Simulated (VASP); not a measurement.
# Sr7Cd8Pt8 (a cell with a defect) in VASP: single point with PBE

Aim: the single point of Sr7Cd8Pt8 (a cell with a defect) with PBE.

All numbers are computed with VASP 6.6.1; they aren't measurements. Logs are shortened: lines on timing, memory, paths and dates and some standing lists are left out, and cuts for length are marked.

### Step 1. The cell of the first run

The cell holds a defect, 23 atoms: a = 7.669 Å, b = 9.066 Å, c = 8.745 Å, α = 90.00°, β = 90.00°, γ = 90.00°.

### Step 2. Single point, PBE

Input file INCAR:

```
SYSTEM = Sr7Cd8Pt8
ALGO = Normal
EDIFF = 1E-6
ENCUT = 400
GGA = PE
GGA_COMPAT = .False.
ISIF = 2
ISMEAR = -1
LASPH = .True.
LCHARG = .False.
LREAL = .False.
LWAVE = .False.
NBANDS = 140
NELM = 120
PREC = Accurate
SIGMA = 0.05
```

Input file KPOINTS:

```
k-points
0
Gamma
  2 2 2
  0 0 0
```

Input file POSCAR:

```
Sr7Cd8Pt8
1.0
    7.6687860000      0.0000000000      0.0000000000
    0.0000000000      9.0659080000      0.0000000000
    0.0000000000      0.0000000000      8.7454810000
Pt Cd Sr
8 8 7
Direct
    0.2871873071      0.1420582472      0.3483415035
    0.2279681556      0.3790807275      0.8862817265
    0.7723785747      0.1286153577      0.1359782269
    0.7249718534      0.3780094614      0.6176202315
    0.2765806739      0.6219037299      0.3835664385
    0.2291782559      0.8712959584      0.8652026115
    0.7735845022      0.6208257353      0.1149032283
    0.7143696538      0.8578451270      0.6528511125
    0.1359534612      0.1135008209      0.0571399103
    0.3391024342      0.3675278858      0.5689156491
    0.6298557555      0.1348447392      0.4371668065
    0.8576566095      0.3544181123      0.9219961715
    0.1438947442      0.6454926523      0.0791930141
    0.3717094205      0.8650685624      0.5640128885
    0.6624508755      0.6323843127      0.4322675905
    0.8656050645      0.8864086201      0.9440501900
    0.0007765245     -0.0000500777      0.5005945356
    0.4749399709      0.3858687955      0.1788572864
    0.5233197275      0.1248070243      0.8204014165
    0.9753541173      0.3821049144      0.3124213522
    0.0261995836      0.6178016587      0.6887685194
    0.4782352774      0.8751045124      0.1807763347
    0.5266087748      0.6140400939      0.8223273254
```

Potentials or basis: VASP PAW PBE potentials, release 64 (Pt, Cd, Sr_sv).

The run is started by

```
> cat potpaw_PBE.64/Pt/POTCAR potpaw_PBE.64/Cd/POTCAR potpaw_PBE.64/Sr_sv/POTCAR > POTCAR
> mpirun -np 1 vasp_std > vasp.out
```

OUTCAR:

```text
SYSTEM = Sr7Cd8Pt8
   EDIFF = 1E-6
   ENCUT = 400
   GGA = PE
   ISIF = 2
   ISMEAR = -1
   LASPH = .True.
   LREAL = .False.
   NELM = 120
   PREC = Accurate

 ion  position               nearest neighbor table
   1  0.287  0.142  0.348-  11 2.74   9 2.81  10 2.84  17 2.87  18 3.03  22 3.19  14 3.21  20 3.25

   2  0.228  0.379  0.886-  12 2.87  10 2.91   9 2.92  13 3.02  21 3.17  23 3.18  18 3.18  19 3.28
                            20 4.20
   3  0.772  0.129  0.136-  12 2.85  11 2.85  16 2.85   9 2.88  20 3.18  22 3.24  18 3.28  19 3.36
                            17 3.82
   4  0.725  0.378  0.618-  11 2.81  12 2.86  15 2.86  10 2.99  23 3.18  21 3.23  19 3.29  20 3.29
                            17 4.16  18 4.29
   5  0.277  0.622  0.384-  14 2.81  13 2.86  10 2.86  15 2.99  18 3.18  20 3.23  22 3.29  21 3.29
                            17 4.16  23 4.29
   6  0.229  0.871  0.865-  13 2.85  14 2.85   9 2.85  16 2.88  21 3.18  19 3.24  23 3.28  22 3.36
                            17 3.82
   7  0.774  0.621  0.115-  13 2.87  15 2.91  16 2.92  12 3.02  20 3.17  18 3.18  23 3.18  22 3.28
                            21 4.20
   8  0.714  0.858  0.653-  14 2.74  16 2.81  15 2.84  17 2.87  23 3.03  19 3.19  11 3.21  21 3.25

   9  0.136  0.114  0.057-   1 2.81   6 2.85   3 2.88   2 2.92  16 3.08  12 3.27  20 3.53  22 3.57
                            19 3.62  18 3.74  17 4.14
  10  0.339  0.368  0.569-   1 2.84   5 2.86   2 2.91   4 2.99  11 3.28  19 3.42  23 3.46  21 3.46
                            18 3.57  20 3.58  15 3.65  17 4.27
  11  0.630  0.135  0.437-   1 2.74   4 2.81   3 2.85  17 3.15   8 3.21  10 3.28  14 3.34  18 3.42
                            19 3.45  22 3.45  20 3.64
  12  0.858  0.354  0.922-   3 2.85   4 2.86   2 2.87   7 3.02   9 3.27  21 3.40  19 3.42  20 3.54
                            23 3.57  13 3.70  18 3.71
  13  0.144  0.645  0.079-   6 2.85   5 2.86   7 2.87   2 3.02  16 3.27  20 3.40  22 3.42  21 3.54
                            18 3.57  12 3.70  23 3.71
  14  0.372  0.865  0.564-   8 2.74   5 2.81   6 2.85  17 3.15   1 3.21  15 3.28  11 3.34  23 3.42
                            22 3.45  19 3.45  21 3.64
  15  0.662  0.632  0.432-   8 2.84   4 2.86   7 2.91   5 2.99  14 3.28  22 3.42  18 3.46  20 3.46
                            23 3.57  21 3.58  10 3.65  17 4.27
  16  0.866  0.886  0.944-   8 2.81   3 2.85   6 2.88   7 2.92   9 3.08  13 3.27  21 3.53  19 3.57
                            22 3.62  23 3.74  17 4.14
  17  0.001  1.000  0.501-   8 2.87   1 2.87  11 3.15  14 3.15   6 3.82   3 3.82  21 3.84  20 3.84
                            16 4.14   9 4.14   5 4.16   4 4.16  15 4.27  10 4.27  19 4.74  22 4.74
  18  0.475  0.386  0.179-   1 3.03   7 3.18   5 3.18   2 3.18   3 3.28  11 3.42  15 3.46  13 3.57
                            10 3.57  12 3.71   9 3.74  23 3.76  19 3.95  20 4.01  20 4.01   4 4.29
  19  0.523  0.125  0.820-   8 3.19   6 3.24   2 3.28   4 3.29   3 3.36  10 3.42  12 3.42  11 3.45
                            14 3.45  16 3.57   9 3.62  22 3.90  18 3.95  23 4.44  23 4.63  17 4.74
  20  0.975  0.382  0.312-   7 3.17   3 3.18   5 3.23   1 3.25   4 3.29  13 3.40  15 3.46   9 3.53
                            12 3.54  10 3.58  11 3.64  17 3.84  21 3.94  18 4.01  18 4.01   2 4.20
  21  0.026  0.618  0.689-   2 3.17   6 3.18   4 3.23   8 3.25   5 3.29  12 3.40  10 3.46  16 3.53
[... 188 lines left out ...]
     AMIX_MAG =   1.60;   BMIX_MAG =  1.00
  volume/ion in A,a.u.               =      26.44       178.40
  Fermi-wavevector in a.u.,A,eV,Ry     =   1.210819  2.288117 19.947274  1.466083
  Thomas-Fermi vector in A             =   2.346354
   LORBIT       =      0    0 simple, 1 ext, 2 COOP (PROOUT), +10 PAW based schemes
   GGA     = PE    functional components
   LHFCALC =     F    Hartree Fock is set to
   AEXX    =    0.0000 exact exchange contribution
   IVDW    =     0    specifies the selected vdW correction
   LEPSILON=     F    determine dielectric tensor
   LRPA    =     F    only Hartree local field effects (RPA)
 non-spin polarized calculation
  energy-cutoff  :      400.00
  volume of cell :      608.03
 maximum number of plane-waves:     11084
   NGX = 25   NGY = 29   NGZ = 29

 number of electron     246.0000008 magnetization

 Free energy of the ion-electron system (eV)
  ---------------------------------------------------
  ext. energy  EPLUGINS =         0.00000000
  ---------------------------------------------------
  free energy    TOTEN  =       -78.63400068 eV

  energy without entropy =      -78.54230496  energy(sigma->0) =      -78.58815282

 E-fermi :   3.4958     XC(G=0):  -9.9115

 val. band max:        3.4825309827   @ k =   0.0000   0.5000   0.5000
 cond. band min:       3.5193094808   @ k =   0.5000   0.0000   0.0000
 fundamental gap:      0.0367784981
 Fermi energy:         3.4957772481

 k-point     1 :       0.0000    0.0000    0.0000
  band No.  band energies     occupation
      1     -32.0867      2.00000
      2     -31.8482      2.00000
      3     -31.8399      2.00000
      4     -31.7511      2.00000
      5     -31.7440      2.00000
      6     -31.5660      2.00000
[... 1093 lines left out ...]
    134       5.1247      0.00000
    135       5.1543      0.00000
 [bands above 135 left out]

------------------------ aborting loop because EDIFF is reached ----------------------------------------

  FORCE on cell =-STRESS in cart. coord.  units (eV):
  Direction    XX          YY          ZZ          XY          YZ          ZX
  --------------------------------------------------------------------------------------
  -------------------------------------------------------------------------------------
  Total       -1.4301617     -2.4148377    -10.0870911      0.6688965     -1.7905138      0.4304102
  in kB       -3.7685485     -6.3632195    -26.5799952      1.7625761     -4.7180943      1.1341528
  external PRESSURE =     -12.2372544 kB  Pullay stress =       0.0000000 kB

 VOLUME and BASIS-vectors are now :
 -----------------------------------------------------------------------------
  energy-cutoff  :      400.00
  volume of cell :      608.03
      direct lattice vectors                 reciprocal lattice vectors
     7.668786000  0.000000000  0.000000000     0.130398736  0.000000000  0.000000000
     0.000000000  9.065908000  0.000000000     0.000000000  0.110303347  0.000000000
     0.000000000  0.000000000  8.745481000     0.000000000  0.000000000  0.114344768

 POSITION                                       TOTAL-FORCE (eV/Angst)
 -----------------------------------------------------------------------------------
      2.20238      1.28789      3.04641         0.004651      0.009203     -0.016506
      1.74824      3.43671      7.75096         0.010002     -0.012211     -0.010819
      5.92321      1.16602      1.18919        -0.021466     -0.003316      0.015617
      5.55965      3.42700      5.40139         0.016620     -0.001167      0.009859
      2.12104      5.63812      3.35447        -0.016793      0.001078     -0.009868
      1.75752      7.89909      7.56661         0.021481      0.003257     -0.015503
[... 15 lines left out ...]
      3.66748      7.93362      1.58098         0.009401     -0.007314     -0.008809
      4.03845      5.56683      7.19165        -0.012604     -0.014152      0.000580
 -----------------------------------------------------------------------------------
    total drift:                                0.000251      0.000290     -0.000518

  FREE ENERGIE OF THE ION-ELECTRON SYSTEM (eV)
  ---------------------------------------------------
  free  energy   TOTEN  =       -78.6340006780 eV

  energy  without entropy=      -78.5423049553  energy(sigma->0) =      -78.58815282
```

stdout:

```text
POSCAR found type information on POSCAR PtCdSr
 POSCAR found :  3 types and      23 ions
 scaLAPACK will be used
 -----------------------------------------------------------------------------
|                                                                             |
|                                                                             |
|     You have a (more or less) 'large supercell' and for larger cells it     |
|     might be more efficient to use real-space projection operators.         |
|     Therefore, try LREAL= Auto in the INCAR file.                           |
|     Mind: For very accurate calculation, you might also keep the            |
|     reciprocal projection scheme (i.e. LREAL=.FALSE.).                      |
|                                                                             |
 -----------------------------------------------------------------------------

 LDA part: xc-table for (Slater+PW92), standard interpolation
 POSCAR, INCAR and KPOINTS ok, starting setup
 FFT: planning ... GRIDC
 FFT: planning ... GRID_SOFT
 FFT: planning ... GRID
 WAVECAR not read
 entering main loop
```

It took 25 min on 1 thread of Intel Xeon 8259CL, shared host; peak memory 0.62 GiB.

What came out:

```yaml
Free_energy: -78.6340 eV
Pressure: -1.2 GPa
Largest_force: 0.027 eV/Å
Band_gap_on_the_k_mesh: zero (bands 123 and 124 overlap by 0.56 eV)
```

Forces on the atoms (eV/Å):
```
Pt   0.005  0.009 -0.017
Pt   0.010 -0.012 -0.011
Pt  -0.021 -0.003  0.016
Pt   0.017 -0.001  0.010
Pt  -0.017  0.001 -0.010
Pt   0.021  0.003 -0.016
Pt  -0.010  0.012  0.011
Pt  -0.005 -0.009  0.017
Cd   0.010  0.007 -0.012
Cd  -0.012  0.002  0.017
Cd   0.001 -0.010  0.004
Cd   0.000  0.002 -0.016
Cd   0.000 -0.002  0.016
Cd  -0.001  0.010 -0.004
Cd   0.013 -0.002 -0.017
Cd  -0.010 -0.007  0.012
Sr   0.000  0.000  0.000
Sr   0.013  0.014  0.000
Sr  -0.009  0.007  0.009
Sr  -0.001  0.001  0.006
Sr   0.001 -0.001 -0.006
Sr   0.009 -0.007 -0.009
Sr  -0.013 -0.014  0.001
```

Stress tensor (GPa, compression positive):
```
-0.38  0.18  0.11
 0.18 -0.64 -0.47
 0.11 -0.47 -2.66
```

Caveat: the k points lie up to 0.41 Å⁻¹ apart, too coarse for converged energies and pressures of a metal; spin-orbit coupling is left out, which moves the levels of the heavy elements.

The gap in the log of VASP goes by the Fermi energy; the results here count the filled bands.